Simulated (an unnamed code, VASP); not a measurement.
**B2O3 in two plane-wave programs**

One calculation is typed for both programs; each brings its own data sets. How far apart do they land? The cell is taken from a series of runs on this material, whose earlier steps may have relaxed, scaled, displaced or heated it; both programs get it as it stands.

Program: the unnamed code. Level of theory: plane waves, with VASP 6.6.1 beside it; HSE06. Results are calculated unless marked as measured.

### Step 1. Set-up

The cell holds 80 atoms: 32 B and 48 O. Its edges and angles: a = 9.088 Å, b = 9.088 Å, c = 8.268 Å, α = 90.0°, β = 90.0°, γ = 61.2°. It derives from B2O3 (B2O3 (Cmc2_1)). Nearest the centre at fractional (0.497, 0.338, 0.534): B6 at 0.01 Å, O64 at 1.37 Å, O41 at 1.50 Å, O60 at 1.51 Å, O37 at 1.51 Å, B4 at 2.53 Å, B8 at 2.53 Å, B31 at 2.59 Å.

As a file:

```xyz
80
Lattice="7.8244 -4.6235 0.0000 7.8244 4.6235 0.0000 0.0000 0.0000 8.2679" Properties=species:S:1:pos:R:3 pbc="T T T"
B     1.2959    0.7281    2.3485
B     6.5289   -0.7270    0.2812
B     1.2955   -0.7277    0.2811
B     6.5289    0.7290    2.3479
B     1.2960    0.7280    6.4818
B     6.5290   -0.7276    4.4150
B     1.2959   -0.7285    4.4152
B     6.5300    0.7293    6.4822
B     5.2077    3.0410    2.3476
B    10.4410    1.5835    0.2808
B     5.2078    1.5850    0.2809
B    10.4415    3.0396    2.3481
B     5.2075    3.0411    6.4816
B    10.4419    1.5833    4.4147
B     5.2085    1.5847    4.4151
B    10.4415    3.0392    6.4816
B     5.2073   -1.5831    2.3482
B    10.4417   -3.0399    0.2811
B     5.2073   -3.0390    0.2811
B    10.4414   -1.5830    2.3475
B     5.2078   -1.5828    6.4822
B    10.4422   -3.0395    4.4149
B     5.2080   -3.0394    4.4152
B    10.4413   -1.5841    6.4818
B     9.1196    0.7284    2.3477
B    14.3533   -0.7269    0.2809
B     9.1195   -0.7281    0.2811
B    14.3540    0.7293    2.3480
B     9.1201    0.7279    6.4812
B    14.3540   -0.7277    4.4142
B     9.1195   -0.7279    4.4143
B    14.3539    0.7289    6.4813
O     3.9121   -1.2063    2.0842
O     3.9128    1.2068    0.0175
O     6.1675   -0.5957    1.7230
O     1.6574    0.5969    3.7902
O     6.1678    0.5969    3.7898
O     1.6570   -0.5966    1.7231
O     3.9123   -1.2063    6.2184
O     3.9131    1.2074    4.1515
O     6.1686   -0.5958    5.8572
O     1.6577    0.5964    7.9234
O     6.1693    0.5987    7.9244
O     1.6568   -0.5974    5.8566
O     7.8242    1.1065    2.0848
O     7.8244    3.5197    0.0179
O    10.0796    1.7151    1.7229
O     5.5695    2.9090    3.7893
O    10.0814    2.9085    3.7901
O     5.5685    1.7162    1.7227
O     7.8251    1.1064    6.2180
O     7.8251    3.5176    4.1514
O    10.0809    1.7140    5.8566
O     5.5687    2.9099    7.9235
O    10.0796    2.9082    7.9234
O     5.5697    1.7163    5.8569
O     7.8253   -3.5168    2.0860
O     7.8240   -1.1055    0.0186
O    10.0809   -2.9085    1.7226
O     5.5684   -1.7146    3.7899
O    10.0798   -1.7148    3.7893
O     5.5700   -2.9076    1.7224
O     7.8252   -3.5178    6.2187
O     7.8241   -1.1052    4.1507
O    10.0808   -2.9087    5.8567
O     5.5677   -1.7137    7.9241
O    10.0800   -1.7150    7.9236
O     5.5699   -2.9074    5.8565
O    11.7367   -1.2049    2.0848
O    11.7365    1.2059    0.0187
O    13.9927   -0.5958    1.7229
O     9.4814    0.5970    3.7893
O    13.9930    0.5973    3.7896
O     9.4807   -0.5967    1.7228
O    11.7364   -1.2054    6.2189
O    11.7373    1.2055    4.1524
O    13.9917   -0.5956    5.8558
O     9.4809    0.5965    7.9234
O    13.9922    0.5977    7.9232
O     9.4801   -0.5974    5.8564
```

### Step 2. The unnamed code: single point, HSE06

The unnamed code runs on its PAW soft_1 files.

With cell and atoms fixed, the geometry can't cause a difference; cores, projectors, grids and the points listed under the comparison can.

input.yaml

```yaml
crystal:
  checkpoint: "../qm1_M1_trap.hrelax.run"
  host: checkpoint
basis:
  ecutwfc: 420
  xc_grid: 2
hamiltonian:
  xc: hse06
  pseudopotentials: { kind: paw, paw: { folder: soft_1 } }
kpoints:
  mp_grid: { grid: [1, 1, 1] }
scf:
  occupations: { method: fixed }
  max_iter: 60
output:
  forces: true
  charged_corrections:
    epsilon: [3.12, 2.97, 3.02]
    static_epsilon: [6.34, 6.26, 6.28]
    defect_position: [0.496865, 0.338031, 0.533844]
  eigenvalues: true
  eigenstates: { localisation: true }
  populations: true
checkpoint:
  write: "../qm1_M1_trap.hyb.at_q0.run"
  compress: false
  write_wavefunctions: false
  write_every: 100000
```

Launch:

```
$ dft run input.yaml --threads 8 --pin off --max-ram 17899MiB --backend cpu --events-out ev --progress --plain --runs-dir out
```

Numbers of over 12 decimals in the logs are rounded to 6 here.

Output:

```text
crystal.checkpoint: the structure is that of <dir>, a `relax` run, at its step 5: its result, under hse06 at a charge of -1 e; 80 atoms read, 0 with a starting moment; this deck's charge is 0 e; the starting moments of 1 of its atoms are not taken as saved; no density is read with it (checkpoint.read); crystal.structure_sha256 for this input is
exact exchange: scf.exx.singularity resolves to wigner_seitz, which cuts the screened interaction at the faces of the exchange supercell's Wigner-Seitz cell, so that each pair interacts once, at the shortest of its separations (the periodic images that this leaves out come, for a point-like exchange hole, to about 0.031 eV on a filled level). The cut falls within the interaction's reach, and what an exchange supercel [...]
Engine: dft, aarch64-unknown-linux-gnu
Pseudopotentials: kind: paw
Pseudopotential: B, paw, valence charge 3, recommended cutoff 420 eV (normal), soft_1/B.paw
Pseudopotential: O, paw, valence charge 6, recommended cutoff 420 eV (normal), soft_1/O.paw
Functional definition: HSE06
  parameter a = 0.25
  parameter omega = 0.11/bohr
  exchange = pbe_x - a*pbe_x_sr(omega) + a*exact_x_sr(omega)
  correlation = pbe_c
davidson cushion auto → on  (no smearing: the cushion is to keep the highest requested band from converging to the state above it; pin scf.eigensolver.cushion to override)
Crystal: 80 atoms, lattice volume = 598.197 Å³
Basis set: ecut = 420 eV, 11727 PW (Γ), exchange–correlation on 128×128×120 points (8 copies of the dense FFT grid, shifted against one another)
Bands: 272, of which v1, the nominal top of the filled ones, is band 192 counted from 1 (191 counted from 0)
Symmetry: 1 space group operations
Space group: P1 (ITA 1), of the structure as read, at distance tolerance 8.4e-5 Å
k-points: 1
Non-local potential: B, projectors of the file, l = 0: 2, l = 1: 2, l = 2: 1
Non-local potential: O, projectors of the file, l = 0: 2, l = 1: 2, l = 2: 1
PAW form: soft (Blöchl's): semilocal exchange-correlation on the pseudo side does not see the compensation charge
PAW frozen core: B, regenerated for the run's functional, and the local potential with it (the file was generated under x = pbe(κ = 0.804, μ = 0.219515), c = pbe(β = 0.066725))
PAW frozen core: O, regenerated for the run's functional, and the local potential with it (the file was generated under x = pbe(κ = 0.804, μ = 0.219515), c = pbe(β = 0.066725))
PAW one-centre angular grid: B, 110 points (default); XC on 64 Gauss nodes
PAW one-centre angular grid: O, 110 points (default); XC on 96 Gauss nodes
Initial density: superposition of atomic densities (chi_scale 0.1, normalization cell, long waves kept (reshape's long-wave potential 0.02 eV rms))
Initial wavefunctions: pseudopotential atomic-orbital guess
Functional: x = pbe(κ = 0.804, μ = 0.219515), c = pbe(β = 0.066725), warm-up for x = pbe(κ = 0.804, μ = 0.219515) + 0.25 (exact − pbe) at short range (hse, ω = 0.207870 Å⁻¹), c = pbe(β = 0.066725); HSE06 as pw.x's `hse` composes it (authors' and Libxc's form: `xc: wpbeh`)
SCF iter   1: F=—  HF=-32318.435289 eV  |F-HF|=—  |Δ(HF+E_count)|=         —  Δρ=1.40e-1  dr2=8.82e1  ethr=1.00e-1  ⟨swp⟩=5.0  Hψ=980  notcnv=0
preconditioner: auto → none  [insulator: Δε(μ)=9.787 eV  Ē_g=20.304 eV  n_scr=162 (ndim 8)  ℏωp=29.8 eV  f_vac=0.009]
SCF iter   2: F=—  HF=-32295.934050 eV  |F-HF|=—  |Δ(HF+E_count)|=    2.25e1  Δρ=6.10e-2  dr2=9.33e0  ethr=2.30e-2  ⟨swp⟩=4.0  Hψ=739  notcnv=0
SCF iter   3: F=—  HF=-32294.360542 eV  |F-HF|=—  |Δ(HF+E_count)|=    1.57e0  Δρ=2.26e-2  dr2=1.44e0  ethr=2.43e-3  ⟨swp⟩=7.0  Hψ=717  notcnv=0
SCF iter   4: F=—  HF=-32294.675045 eV  |F-HF|=—  |Δ(HF+E_count)|=   3.15e-1  Δρ=1.15e-2  dr2=5.44e-1  ethr=3.75e-4  ⟨swp⟩=3.0  Hψ=718  notcnv=0
iter 5 solved again at ethr=3.65e-6 eV; its pass at ethr=1.42e-4 eV (dr2=1.40e-2 eV) is discarded
[...]
atom   2  B     -0.05275087     0.01283171     0.01336715
  atom   3  B      0.05604452     0.01512034     0.00620232
  atom   4  B     -0.05236141    -0.02063668     0.01128374
  atom   5  O      0.00651957     0.04097582     0.02061449
  atom   6  O      0.00091047    -0.04466288     0.01723134
  atom   7  O      0.04752926    -0.01012002    -0.01836518
  atom   8  O     -0.04678905     0.00334124    -0.01843177
  atom   9  O      0.05008194     0.02481335    -0.01779096
  atom  10  O     -0.05650201    -0.01211158    -0.02268293
  atom  11  B      0.05557542    -0.01890601     0.00649030
  atom  12  B     -0.04898618     0.01837073     0.00310233
  atom  13  B      0.05466094     0.02083032    -0.00001797
  atom  14  B     -0.05703411    -0.01714303     0.00399452
  atom  15  O      0.00444862     0.04493699     0.01908630
  atom  16  O     -0.00282030    -0.04511551     0.02308992
  atom  17  O      0.04001829    -0.01204248    -0.01395105
  atom  18  O     -0.05243802     0.01380683    -0.01365152
  atom  19  O      0.04631747    -0.00224749    -0.02842267
  atom  20  O     -0.04992738    -0.00409703    -0.00978419
  atom  21  B      0.05119066    -0.01834888     0.01232899
  atom  22  B     -0.05477461     0.01660518     0.00975742
  atom  23  B      0.05517544     0.01561254     0.00736678
  atom  24  B     -0.05762816    -0.01114931     0.00569747
  atom  25  O      0.00316195     0.03880119     0.02079318
[...]
atom  73  B      0.05191851     0.00931210     0.01227853
  atom  74  B     -0.05271634    -0.01646848     0.01373121
  atom  75  O      0.00006663     0.04105111     0.01448391
  atom  76  O     -0.00167141    -0.04217868     0.01345674
  atom  77  O      0.05791284    -0.01041940    -0.00931969
  atom  78  O     -0.04815898     0.01316510    -0.01459350
  atom  79  O      0.04823644     0.01476040    -0.01284456
  atom  80  O     -0.04382753    -0.00768012    -0.01623351
  max |Σ_I F_I| component: 2.21e-4 eV/Å
--- Band table (eV) ---
  k-point 0: bands = [... 188 lower, 4.2302, 4.2470, 4.4077, 4.4080, 15.0829, 15.5990, 15.6000, 15.8913, ... 76 higher]
--- Löwdin populations: 80 sites ---
  site symbol       q [e]
     0      B      2.3448
     1      B      2.3448
     2      B      2.3447
     3      B      2.3448
     4      O      6.4400
     5      O      6.4401
     6      O      6.3441
     7      O      6.3442
     8      O      6.3441
     9      O      6.3441
    10      B      2.3447
    11      B      2.3448
    12      B      2.3448
    13      B      2.3447
    14      O      6.4401
    15      O      6.4401
    16      O      6.3442
    17      O      6.3440
    18      O      6.3441
    19      O      6.3440
    20      B      2.3448
    21      B      2.3448
    22      B      2.3448
    23      B      2.3448
[...]
72      B      2.3448
    73      B      2.3448
    74      O      6.4400
    75      O      6.4401
    76      O      6.3441
    77      O      6.3441
    78      O      6.3442
    79      O      6.3442
  spilling = 0.007591 (of n_electrons = 384.000000)
```

The job ended after 31 s (8 threads of Arm Neoverse V2, shared host; peak memory 1.7 GiB).

Reading the cycles: dr2 is the Hartree energy of the density residual (eV), the measure of convergence; HF is the Harris–Foulkes estimate of the energy, which meets the free energy F at convergence.

### Step 3. VASP: single point, HSE06

The same cell, functional and mesh now go to VASP, with its own data sets.

Lines of VASP's logs that name or quote its potential files are left out.

The run reads the wave functions of an earlier VASP run, which isn't shown here.

INCAR

```
SYSTEM = B2O3
PREC = Accurate
ENCUT = 520
EDIFF = 1E-06
NELM = 100
ISMEAR = 0
SIGMA = 0.01
LREAL = Auto
ALGO = Normal
LHFCALC = .TRUE.
AEXX = 0.25
GGA = PE
HFSCREEN = 0.208
LASPH = .TRUE.
NBANDS = 248
PRECFOCK = Fast
LORBIT = 11
LWAVE = .FALSE.
LCHARG = .FALSE.
ISIF = 2
```

POSCAR

```
B2O3
1.0
    7.8243668607     -4.6235144110      0.0000000000
    7.8243668607      4.6235144110      0.0000000000
    0.0000000000      0.0000000000      8.2678537548
B O
32 48
Direct
    0.0040802795      0.1615484935      0.2840502977
    0.4958328399      0.3386010625      0.0340085184
    0.1614873135      0.0040886904      0.0340018831
    0.3383739790      0.4960532941      0.2839741318
    0.0040922785      0.1615390167      0.7839735081
    0.4959093626      0.3385364275      0.5339996606
    0.1615945201      0.0040348460      0.5340164013
    0.3384141439      0.4961620328      0.7840204615
    0.0039297627      0.6616509652      0.2839377171
    0.4959672726      0.8384571517      0.0339674705
    0.1613936383      0.5041961215      0.0339732530
    0.3385296395      0.9959504602      0.2840002559
    0.0038968124      0.6616483836      0.7839482800
    0.4960483738      0.8384846827      0.5339571248
    0.1614604048      0.5042127414      0.5340124489
    0.3385709851      0.9959134702      0.7839533657
    0.5039597623      0.1615655006      0.2840215050
    0.9960004827      0.3385085583      0.0340027306
    0.6614094200      0.0041155616      0.0339960030
    0.8384282132      0.4960383963      0.2839338356
    0.5039553415      0.1616267360      0.7840214943
    0.9959874229      0.3385823902      0.5339785569
    0.6614919412      0.0041197806      0.5340140804
    0.8385420835      0.4959210176      0.7839760291
    0.5039926521      0.6615399754      0.2839590681
    0.9958265501      0.8386105129      0.0339712845
    0.6614966958      0.5040296563      0.0339987342
    0.8383965729      0.9961271041      0.2839866177
    0.5040884838      0.6615171296      0.7839072304
    0.9959543918      0.8385699500      0.5339015387
    0.6614865783      0.5040444415      0.5339063344
    0.8384307346      0.9960764773      0.7839152518
    0.3804443962      0.1195445564      0.2520907934
    0.1195330975      0.3805511424      0.0021149009
    0.4585404796      0.3297015020      0.2083973842
    0.0413644022      0.1704549123      0.4584223221
    0.3295930671      0.4586865920      0.4583831000
    0.1704030717      0.0413731954      0.2084155321
    0.3804608643      0.1195483398      0.7521165533
    0.1194909772      0.3806296873      0.5021272752
    0.4586284955      0.3297550351      0.7084256656
    0.0414340192      0.1704331829      0.9583398609
    0.3294945070      0.4589808521      0.9584566061
    0.1704809252      0.0412640839      0.7083519820
    0.3803281782      0.6196537801      0.2521517732
    0.1193719360      0.8806311528      0.0021647944
    0.4586433419      0.8295922445      0.2083796989
    0.0413217678      0.6704917006      0.4583187651
    0.3296987514      0.9587645542      0.4584081919
    0.1702569250      0.5414357695      0.2083627732
    0.3804039217      0.6196951806      0.7520707700
    0.1196419063      0.8804464181      0.5021184097
    0.4588490631      0.8295554537      0.7083537401
    0.0411676844      0.6705466627      0.9583523832
    0.3296193763      0.9586178897      0.9583404971
    0.1703116322      0.5415286429      0.7083935201
    0.8803785958      0.1197384184      0.2523080586
    0.6195266825      0.3804306679      0.0022493244
    0.9587337415      0.3296662274      0.2083433062
    0.5412592724      0.1704193769      0.4583898105
    0.8295776147      0.4586821392      0.4583223019
    0.6703730425      0.0415026031      0.2083194447
    0.8804761085      0.1196312750      0.7521567316
    0.6195000173      0.3804662256      0.5020283109
    0.9587489546      0.3296414272      0.7083723762
    0.5411214864      0.1704667644      0.9584256523
    0.8296054073      0.4586823619      0.9583631366
    0.6703496540      0.0415195851      0.7083451424
    0.8803130085      0.6197079784      0.2521558236
    0.6195839294      0.8804132777      0.0022580578
    0.9586044563      0.8297469083      0.2083832372
    0.5413249363      0.6704509505      0.4583223566
    0.8295976993      0.9587942625      0.4583502332
    0.6703702377      0.5413180627      0.2083727099
    0.8803451051      0.6196295178      0.7521828631
    0.6196801721      0.8804196140      0.5022393765
    0.9585194522      0.8297017850      0.7082620098
    0.5413521775      0.6703606939      0.9583377989
    0.8295018916      0.9587850930      0.9583095656
    0.6704106409      0.5411987356      0.7083376659
```

KPOINTS

```
Automatic mesh
0
Gamma
1 1 1
0 0 0
```

PAW data sets: B and O (PBE family, release 64).

Launch:

```
$ export OMP_NUM_THREADS=3
$ mpirun -np 1 vasp_gam
```

Output:

```text
[banner, memory and clock lines left out]
running    1 mpi-ranks, on    1 nodes
[...]
Offloading initialized ...    1 GPUs detected
[...]
LDA part: xc-table for (Slater+PW92), standard interpolation
 found WAVECAR, reading the header
 POSCAR, INCAR and KPOINTS ok, starting setup
[...]
reading WAVECAR
 the WAVECAR file was read successfully
 initial charge from wavefunction
 entering main loop
       N       E                     dE             d eps       ncg     rms          rms(c)
DAV:   1    -0.773631574204E+03   -0.77363E+03   -0.10927E+01   560   0.936E+00    0.263E+00
DAV:   2    -0.773696023735E+03   -0.64450E-01   -0.35659E-01   592   0.132E+00    0.172E+00
DAV:   3    -0.773657081658E+03    0.38942E-01   -0.43786E-02   592   0.464E-01    0.981E-01
DAV:   4    -0.773649613834E+03    0.74678E-02   -0.14947E-02   584   0.247E-01    0.581E-01
[...]
DAV:   9    -0.773646805408E+03    0.11717E-04   -0.92727E-06   584   0.897E-03    0.359E-02
DAV:  10    -0.773646802820E+03    0.25875E-05   -0.23571E-06   392   0.478E-03    0.214E-02
DAV:  11    -0.773646802537E+03    0.28278E-06   -0.10624E-06   360   0.341E-03
   1 F= -.77364680E+03 E0= -.77364680E+03  d E =-.670320E-22
```

Parts of OUTCAR (step 3):

```text
  FREE ENERGIE OF THE ION-ELECTRON SYSTEM (eV)
  ---------------------------------------------------
  free  energy   TOTEN  =      -773.6468025373 eV

  energy  without entropy=     -773.6468025373  energy(sigma->0) =     -773.64680254

[... 1 further part left out ...]
```

The k-mesh is coarse for exact exchange; levels may shift by about 0.1 eV on a finer one. The PAW data sets were made with PBE, which is usual practice but a small mismatch for other functionals.

### Step 4. Differences

Known differences besides the potentials themselves: exact exchange at q = 0 is treated differently, which shows on coarse meshes; VASP keeps PBE cores, the unnamed code makes them for the functional; fixed occupations in the unnamed code, narrow Gaussian smearing in VASP; the cutoff is 420 eV in the unnamed code and 520 eV in VASP (PREC = Accurate, projectors in real space); VASP takes a coarser grid for exact exchange (PRECFOCK = Fast). Total energies have different zeros and are not compared.

Compared:

```
              quantity  unnamed   VASP  difference
gap on the k mesh (eV)  10.675  10.679      -0.004
```

Forces on 9 of the 80 atoms, those with the largest forces and the largest differences (eV/Å; atoms numbered as in POSCAR):

```
atom        unnamed x, y, z            VASP x, y, z
  B1   0.056, -0.009, 0.005    0.085, 0.013, -0.005
  B3    0.056, 0.015, 0.006   0.085, -0.007, -0.004
  B6   -0.049, 0.018, 0.003  -0.078, -0.003, -0.007
  B8  -0.057, -0.017, 0.004   -0.086, 0.004, -0.006
 B12  -0.058, -0.011, 0.006   -0.087, 0.010, -0.005
 B17  0.063, -0.015, -0.001    0.092, 0.006, -0.012
 B19    0.060, 0.011, 0.003   0.089, -0.011, -0.007
 B22   -0.062, 0.016, 0.004  -0.091, -0.006, -0.006
 B24  -0.059, -0.005, 0.008   -0.088, 0.017, -0.002
```

The forces differ by 15 meV/Å r.m.s., which is 41.0 % of the r.m.s. force of 0.037 eV/Å (both taken over all components). A gap on the mesh is an upper bound, since the band edges may lie between its points.

### Step 5. Results

* r.m.s. force difference (single point, HSE06): 15 meV/Å

The r.m.s. force difference is 15 meV/Å (single point, HSE06), beyond the 12 meV/Å picked in this series as the mark of a large difference. What causes the difference of the single point, HSE06 pair stays open here. How closely two codes agree says nothing of how well the functional describes the real material.

[Lines on the potential files, build, host, timing and source positions are cut from VASP's logs without a mark.]

[Logs are printed without paths, hosts, clocks, repeated set-up lines and the standing remarks that a program may print on its own settings, such as how far it seeks lower states.]

[Hosts, paths, dates, database ids (printed as entryN), source tags and the programs' standing remarks are cut or masked in the printed files.]

[VASP runs that did not converge can be left out without a line of their own.]
